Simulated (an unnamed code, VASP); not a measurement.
# NiHO2 (NiHO2 monolayer) in two plane-wave programs

Aim: how closely do two programs agree when they are given the same cell, functional and k mesh? The cell is taken from a series of runs on this material, whose earlier steps may have relaxed, scaled, displaced or heated it; both programs get it as it stands.

Program: the unnamed code. Level of theory: plane waves, with VASP 6.6.1 beside it; PBE, DFT+U. Results are calculated unless marked as measured.

**1. The starting structure**

The cell holds 12 atoms: 3 Ni, 6 O and 3 H. Its edges and angles: a = 2.979 Å, b = 8.936 Å, c = 17.990 Å, α = 90.0°, β = 90.0°, γ = 120.0°. It derives from NiHO2. One layer cut from the bulk crystal, unrelaxed. Vacuum lies along c.

As a file:

```cif
data_structure
_symmetry_space_group_name_H-M 'P 1'
_symmetry_Int_Tables_number 1
_cell_length_a 2.9786
_cell_length_b 8.9357
_cell_length_c 17.9904
_cell_angle_alpha 90.000
_cell_angle_beta 90.000
_cell_angle_gamma 120.000
_cell_volume 414.67
loop_
_atom_site_label
_atom_site_type_symbol
_atom_site_fract_x
_atom_site_fract_y
_atom_site_fract_z
_atom_site_occupancy
Ni1 Ni 0.66667 0.11111 0.47201 1
Ni2 Ni 0.66667 0.44444 0.47201 1
Ni3 Ni 0.66667 0.77778 0.47201 1
O4 O 0.00000 0.33333 0.41689 1
O5 O 0.00000 0.66667 0.41689 1
O6 O 0.00000 0.00000 0.41689 1
O7 O 0.33333 0.22222 0.52845 1
O8 O 0.33333 0.55556 0.52845 1
O9 O 0.33333 0.88889 0.52845 1
H10 H 0.33333 0.22222 0.58311 1
H11 H 0.33333 0.55556 0.58311 1
H12 H 0.33333 0.88889 0.58311 1
```

**2. The unnamed code: single point, PBE, DFT+U, pair 1**

The unnamed code runs on its default PAW (the set named soft_2) files.

With cell and atoms fixed, the geometry can't cause a difference; cores, projectors, grids and the points listed under the comparison can.

Contents of input.yaml:

```yaml
crystal:
  lattice:
    - [2.978559138, 2.89e-07, 0.0]
    - [-4.467839457, 7.738523208, 0.0]
    - [0.0, 0.0, 17.990392]
  atoms:
    - { symbol: Ni, position: [0.666667, 0.111111, 0.472014], spin: 2.0 }
    - { symbol: Ni, position: [0.666667, 0.444444333, 0.472014], spin: 2.0 }
    - { symbol: Ni, position: [0.666667, 0.777777667, 0.472014], spin: 2.0 }
    - { symbol: O, position: [3.33e-07, 0.333333222, 0.416889] }
    - { symbol: O, position: [3.33e-07, 0.666666556, 0.416889] }
    - { symbol: O, position: [3.33e-07, 0.999999889, 0.416889] }
    - { symbol: O, position: [0.333333667, 0.222222111, 0.528454] }
    - { symbol: O, position: [0.333333667, 0.555555444, 0.528454] }
    - { symbol: O, position: [0.333333667, 0.888888778, 0.528454] }
    - { symbol: H, position: [0.333333667, 0.222222111, 0.583111] }
    - { symbol: H, position: [0.333333667, 0.555555444, 0.583111] }
    - { symbol: H, position: [0.333333667, 0.888888778, 0.583111] }
magnetization:
  spin_polarized: true
kpoints:
  mp_grid: { grid: [15, 5, 1] }
hamiltonian:
  xc: pbe
  hubbard:
    sites:
      - { species: Ni, l: d, u_eff: 8.94 }
      - { site: 0, l: d, u_eff: 8.94, starting_ns: [{ spin: up, occupation_matrix: ni1_major }, { spin: down, occupation_matrix: ni1_minor }] }
      - { site: 1, l: d, u_eff: 8.94, starting_ns: [{ spin: up, occupation_matrix: ni1_major }, { spin: down, occupation_matrix: ni1_minor }] }
      - { site: 2, l: d, u_eff: 8.94, starting_ns: [{ spin: up, occupation_matrix: ni1_major }, { spin: down, occupation_matrix: ni1_minor }] }
    projectors: ortho-atomic
    occupation_matrices:
      ni1_major:
        matrix:
          - [0.997, 0.0, 0.0, 0.0, 0.0]
          - [0.0, 0.973, 0.0, 0.0, 0.019]
          - [0.0, 0.0, 0.973, 0.019, 0.0]
          - [0.0, 0.0, 0.019, 0.98, 0.0]
          - [0.0, 0.019, 0.0, 0.0, 0.98]
      ni1_minor:
        matrix:
          - [0.998, 0.0, 0.0, 0.0, 0.0]
          - [0.0, 0.458, 0.0, 0.0, 0.404]
          - [0.0, 0.0, 0.458, 0.404, 0.0]
          - [0.0, 0.0, 0.404, 0.696, 0.0]
          - [0.0, 0.404, 0.0, 0.0, 0.696]
scf:
  occupations: { method: fermi_dirac, width: 0.05 }
output:
  eigenvalues: true
```

Launch:

```console
$ dft run input.yaml --threads 4 --pin off --max-ram 8192MiB --backend cpu --events-out ev --progress --plain --runs-dir out
```

Numbers of over 12 decimals in the logs are rounded to 6 here.

Output:

```text
Engine: dft, aarch64-unknown-linux-gnu
Pseudopotentials: kind: paw
Pseudopotential: Ni, paw, valence charge 18, recommended cutoff 420 eV (normal), Ni.paw
Pseudopotential: O, paw, valence charge 6, recommended cutoff 420 eV (normal), O.paw
Pseudopotential: H, paw, valence charge 1, recommended cutoff 420 eV (normal), H.paw
Functional definition: PBE
  parameter kappa = 0.804
  parameter beta = 0.066725
  exchange = pbe_x(kappa = kappa, mu = beta*pi^2/3)
  correlation = pbe_c(beta = beta)
Crystal: 12 atoms, lattice volume = 414.672 Å³
Basis set: ecut = 420 eV, 8005 PW (Γ)
Bands: 62, of which v1, the nominal top of the filled ones, is band 47 counted from 1 (46 counted from 0)
Symmetry: 6 space group operations
Space group: P3m1 (ITA 156), of the structure as read, at distance tolerance 7.5e-5 Å
Magnetic group: BNS 156.49 (UNI 1279), of the structure as read, at distance tolerance 7.5e-5 Å
k-points: 24 of 75 (time reversal used)
Non-local potential: Ni, projectors of the file, l = 0: 3, l = 1: 2, l = 2: 3, l = 3: 1
Non-local potential: O, projectors of the file, l = 0: 2, l = 1: 2, l = 2: 1
Non-local potential: H, projectors of the file, l = 0: 2, l = 1: 1
PAW form: soft (Blöchl's): semilocal exchange-correlation on the pseudo side does not see the compensation charge
PAW one-centre angular grid: Ni, 590 points (default); XC on 64 Gauss nodes
PAW one-centre angular grid: O, 110 points (default); XC on 64 Gauss nodes
PAW one-centre angular grid: H, 110 points (default); XC on 64 Gauss nodes
Initial density: superposition of atomic densities (neutral atoms: chi_scale 0, normalization atom)
Starting moments: Σ|m| = 6 μB on 3 of 12 sites
Initial wavefunctions: pseudopotential atomic-orbital guess
Functional: x = pbe(κ = 0.804, μ = 0.219515), c = pbe(β = 0.066725)
SCF iter   1: F=—  HF=-20959.901375 eV  |F-HF|=—  |Δ(HF+E_count)|=         —  Δρ=5.67e-2 (↑3.07e-2 ↓5.67e-2)  dr2=2.34e1  dr2_m=2.10e0  M=3.000 μB ∫|m|=6.294 μB  β_m=0.30  ethr=3.10e-3  ⟨swp⟩=7.0  Hψ=12784  notcnv=0  defer=69
preconditioner: auto → none  [metal: Δε(μ)=0.004 eV  Ē_g=14.867 eV  σ=0.050 eV  W_gap=0.02  n_scr=48 (ndim 8)  ℏωp=15.1 eV  f_vac=0.697  D(μ)=4.80/eV (n_scr^D=22)  sad-step TF]
SCF iter   2: F=—  HF=-20957.098418 eV  |F-HF|=—  |Δ(HF+E_count)|=    2.80e0  Δρ=3.38e-2 (↑1.58e-2 ↓3.38e-2)  dr2=7.37e0  dr2_m=1.06e0  M=3.000 μB ∫|m|=6.462 μB  β_m=0.30  ethr=3.10e-3  ⟨swp⟩=2.8  Hψ=5617  notcnv=0  defer=374
SCF iter   3: F=—  HF=-20955.656076 eV  |F-HF|=—  |Δ(HF+E_count)|=    1.44e0  Δρ=1.99e-2 (↑1.48e-2 ↓1.99e-2)  dr2=1.08e0  dr2_m=6.89e-1  M=3.000 μB ∫|m|=6.647 μB  β_m=0.30  ethr=3.10e-3  ⟨swp⟩=3.4  Hψ=5857  notcnv=0  defer=355
SCF iter   4: F=—  HF=-20955.747953 eV  |F-HF|=—  |Δ(HF+E_count)|=   9.19e-2  Δρ=1.37e-2 (↑9.56e-3 ↓1.37e-2)  dr2=3.63e-1  dr2_m=3.45e-1  M=3.000 μB ∫|m|=6.684 μB  β_m=1.00  ethr=1.16e-3  ⟨swp⟩=3.0  Hψ=4299  notcnv=0  defer=355
SCF iter   5: F=—  HF=-20955.859936 eV  |F-HF|=—  |Δ(HF+E_count)|=   1.12e-1  Δρ=6.31e-3 (↑6.31e-3 ↓3.47e-3)  dr2=2.77e-1  dr2_m=2.96e-2  M=3.000 μB ∫|m|=6.906 μB  β_m=1.00  ethr=3.90e-4  ⟨swp⟩=3.5  Hψ=5797  notcnv=0  defer=343
SCF iter   6: F=—  HF=-20955.899759 eV  |F-HF|=—  |Δ(HF+E_count)|=   3.98e-2  Δρ=1.24e-3 (↑1.00e-3 ↓1.24e-3)  dr2=7.51e-3  dr2_m=9.85e-4  M=3.000 μB ∫|m|=6.932 μB  β_m=1.00  ethr=2.98e-4  ⟨swp⟩=3.1  Hψ=3640  notcnv=0  defer=343
SCF iter   7: F=—  HF=-20955.957410 eV  |F-HF|=—  |Δ(HF+E_count)|=   5.77e-2  Δρ=5.33e-4 (↑4.46e-4 ↓5.33e-4)  dr2=2.66e-3  dr2_m=1.51e-4  M=3.000 μB ∫|m|=6.952 μB  β_m=0.30  ethr=8.08e-6  ⟨swp⟩=3.1  Hψ=7014  notcnv=0  defer=338
Mixer restart at iter 7: flushing history
spin-set hold released at iteration 7 (site moments contracting): the magnetisation degrees of freedom join the quasi-Newton model from the next iteration; the mixer history was flushed
SCF iter   8: F=—  HF=-20955.988291 eV  |F-HF|=—  |Δ(HF+E_count)|=   3.09e-2  Δρ=6.47e-4 (↑6.47e-4 ↓3.20e-4)  dr2=2.43e-3  dr2_m=5.20e-4  M=3.000 μB ∫|m|=6.977 μB  β_m=0.59  ethr=2.86e-6  ⟨swp⟩=2.1  Hψ=4548  notcnv=0  defer=336
SCF iter   9: F=—  HF=-20956.025843 eV  |F-HF|=—  |Δ(HF+E_count)|=   3.76e-2  Δρ=1.64e-3 (↑1.64e-3 ↓1.38e-3)  dr2=5.96e-2  dr2_m=5.86e-4  M=3.000 μB ∫|m|=6.989 μB  β_m=0.36  ethr=2.61e-6  ⟨swp⟩=3.0  Hψ=5849  notcnv=0  defer=336  recentre
SCF iter  10: F=—  HF=-20956.019993 eV  |F-HF|=—  |Δ(HF+E_count)|=   5.85e-3  Δρ=4.32e-4 (↑4.32e-4 ↓2.97e-4)  dr2=3.84e-4  dr2_m=4.72e-4  M=3.000 μB ∫|m|=7.019 μB  β_m=0.49  ethr=2.61e-6  ⟨swp⟩=3.1  Hψ=5484  notcnv=0  defer=336
SCF iter  11: F=—  HF=-20956.022201 eV  |F-HF|=—  |Δ(HF+E_count)|=   2.21e-3  Δρ=2.53e-4 (↑2.24e-4 ↓2.53e-4)  dr2=9.16e-5  dr2_m=1.95e-4  M=3.000 μB ∫|m|=7.041 μB  β_m=0.60  ethr=4.13e-7  ⟨swp⟩=2.5  Hψ=5543  notcnv=0  defer=336
SCF iter  12: F=—  HF=-20956.022265 eV  |F-HF|=—  |Δ(HF+E_count)|=   6.42e-5  Δρ=6.67e-5 (↑6.67e-5 ↓4.13e-5)  dr2=2.92e-5  dr2_m=1.78e-6  M=3.000 μB ∫|m|=7.051 μB  β_m=0.54  ethr=9.85e-8  ⟨swp⟩=3.4  Hψ=6416  notcnv=0  defer=336
SCF iter  13: F=—  HF=-20956.022261 eV  |F-HF|=—  |Δ(HF+E_count)|=   3.86e-6  Δρ=4.49e-5 (↑2.08e-5 ↓4.49e-5)  dr2=1.12e-5  dr2_m=1.12e-6  M=3.000 μB ∫|m|=7.052 μB  β_m=0.48  ethr=3.14e-8  ⟨swp⟩=2.0  Hψ=4804  notcnv=0  defer=336
SCF iter  14: F=—  HF=-20956.022260 eV  |F-HF|=—  |Δ(HF+E_count)|=   1.41e-6  Δρ=2.12e-5 (↑6.10e-6 ↓2.12e-5)  dr2=8.54e-7  dr2_m=4.43e-7  M=3.000 μB ∫|m|=7.052 μB  β_m=0.74  ethr=1.20e-8  ⟨swp⟩=2.1  Hψ=3522  notcnv=0  defer=336
SCF iter  15: F=—  HF=-20956.022261 eV  |F-HF|=—  |Δ(HF+E_count)|=   1.82e-6  Δρ=1.48e-5 (↑5.72e-6 ↓1.48e-5)  dr2=8.06e-7  dr2_m=1.91e-7  M=3.000 μB ∫|m|=7.052 μB  β_m=0.81  ethr=9.18e-10  ⟨swp⟩=2.7  Hψ=5677  notcnv=0  defer=336
SCF iter  16: F=—  HF=-20956.022263 eV  |F-HF|=—  |Δ(HF+E_count)|=   1.29e-6  Δρ=6.87e-6 (↑4.29e-6 ↓6.87e-6)  dr2=1.29e-7  dr2_m=5.64e-8  M=3.000 μB ∫|m|=7.052 μB  β_m=0.89  ethr=8.66e-10  ⟨swp⟩=2.4  Hψ=4939  notcnv=0  defer=336
SCF iter  17: F=-20956.022263 eV  HF=-20956.022263 eV  |F-HF|=3.59e-9  |Δ(HF+E_count)|=   4.74e-7  Δρ=1.91e-6 (↑9.92e-7 ↓1.91e-6)  dr2=1.55e-8  dr2_m=3.18e-9  M=3.000 μB ∫|m|=7.052 μB  ethr=1.08e-10  ⟨swp⟩=17.8  Hψ=14518  notcnv=0
SCF 1 converged in 17 iterations: F = -20956.022263 eV  dr2 = 1.55e-8
  greatest PAW one-centre occupation: 1.001 electrons in one spin orbital (limit 2), on the Ni atom at site 2 (counted from 0), in its partial waves of l = 1
SCF converged after 17 iterations
Magnetization: 3.0000 μB (48.0000 up, 45.0000 down)
Absolute magnetization: 7.0484 μB (∫|ρ↑−ρ↓|, with the PAW one-centre terms)
Spin contamination: 1.8677 ħ² per cell (⟨S²⟩ above its minimum at these occupations)
Per-site moments (μB) at R_I (Å): [(1.567731, 0.818870), (1.567731, 0.818870), (1.567731, 0.818870), (-0.579383, 0.818870), (-0.579383, 0.818870), (-0.579383, 0.818870), (0.000990499, 0.405612), (0.000990499, 0.405612), (0.000990499, 0.405612), (0.0028678, 0.405612), (0.0028678, 0.405612), (0.0028678, 0.405612)]
Free energy (F): -20956.022263 eV
Harris-Foulkes:  -20956.022263 eV  (|F-HF|=3.59e-9)
Internal energy: -20955.980559 eV  (E = F + TS)
E sigma→0 (E₀):  -20956.001411 eV
Entropy (-TS):   -0.041704 eV (-3.475 meV/atom)
Fermi energy:    -2.206851 eV
--- Per-component energies (eV) ---
  E_band       = -2464.492361
  E_kinetic    = 1907.265380
  E_local      = -86769.216506  (includes V_loc(G=0)·N_el)
  E_nonlocal   = 2205.986644
  E_hartree    = 41486.680418
  E_xc         = -713.157029
  E_vxc        = -912.995325  (∫ρ·V_xc dr)
  E_hubbard    = 4.864761  (on-site DFT+U / exact-exchange correction)
  E_vhub       = -100.340968  (the Hubbard potential's part of the band-sum identity)
  E_paw        = -5829.272074  (= ΣΔE_a)
  E_vpaw       = -1768.558762  (= ΣTr[D̂ρ^β])
  E_aug_tail   = 0.012787  (compensation charges beyond the density's cutoff)
  E_ewald      = 26750.855058
  E_smearing   = -0.041704  (= −TS)
  E_closure    = 0.000000  (closes the sum)
  Σ components = -20956.022263   (vs F -20956.022263, Δ=0.00e0)
--- Specified on-site occupations, and those of the state reported ---
  electrons in the specified blocks: 24.6270 specified, 24.6243 found
  site 0 (l=d) ↑: largest change of an orbital's occupation 0.0005; electrons 4.9030 specified, 4.9031 found; spectral distance 0.0009
  site 1 (l=d) ↑: largest change of an orbital's occupation 0.0005; electrons 4.9030 specified, 4.9031 found; spectral distance 0.0009
  site 2 (l=d) ↑: largest change of an orbital's occupation 0.0005; electrons 4.9030 specified, 4.9031 found; spectral distance 0.0009
  site 2 (l=d) ↓: largest change of an orbital's occupation 0.0005; electrons 3.3060 specified, 3.3050 found; spectral distance 0.0005
  site 0 (l=d) ↓: largest change of an orbital's occupation 0.0005; electrons 3.3060 specified, 3.3050 found; spectral distance 0.0005
  site 1 (l=d) ↓: largest change of an orbital's occupation 0.0005; electrons 3.3060 specified, 3.3050 found; spectral distance 0.0005
--- Band table (eV; the first three rows and the last of 48) ---
  k-point 0 ↑: bands = [... 43 lower, -3.8641, -3.2362, -2.4684, -2.4684, -1.7553, -1.7553, -1.4686, -1.4686, ... 11 higher]
  k-point 1 ↑: bands = [... 43 lower, -3.5259, -3.1487, -2.5580, -2.3853, -1.7737, -1.7150, -1.6350, -1.4961, ... 11 higher]
  k-point 2 ↑: bands = [... 43 lower, -3.0593, -3.0280, -2.5084, -2.3389, -2.0650, -1.7799, -1.6482, -1.5660, ... 11 higher]
  k-point 23 ↓: bands = [... 43 lower, -3.5589, -3.5589, 2.0710, 2.0710, 2.1048, 2.2659, 2.4152, 2.4152, ... 11 higher]
Occupation matrices written to <dir>
```

Wall time 42 s (4 threads of Arm Neoverse V2, shared host); peak memory 1.5 GiB.

(Part 1 of 3 ends here.)

[Lines on the potential files, build, host, timing and source positions are cut from VASP's logs without a mark.]

[Logs are printed without paths, hosts, clocks, repeated set-up lines and the standing remarks that a program may print on its own settings, such as how far it seeks lower states.]

[Hosts, paths, dates, database ids (printed as entryN), source tags and the programs' standing remarks are cut or masked in the printed files.]

[VASP runs that did not converge can be left out without a line of their own.]
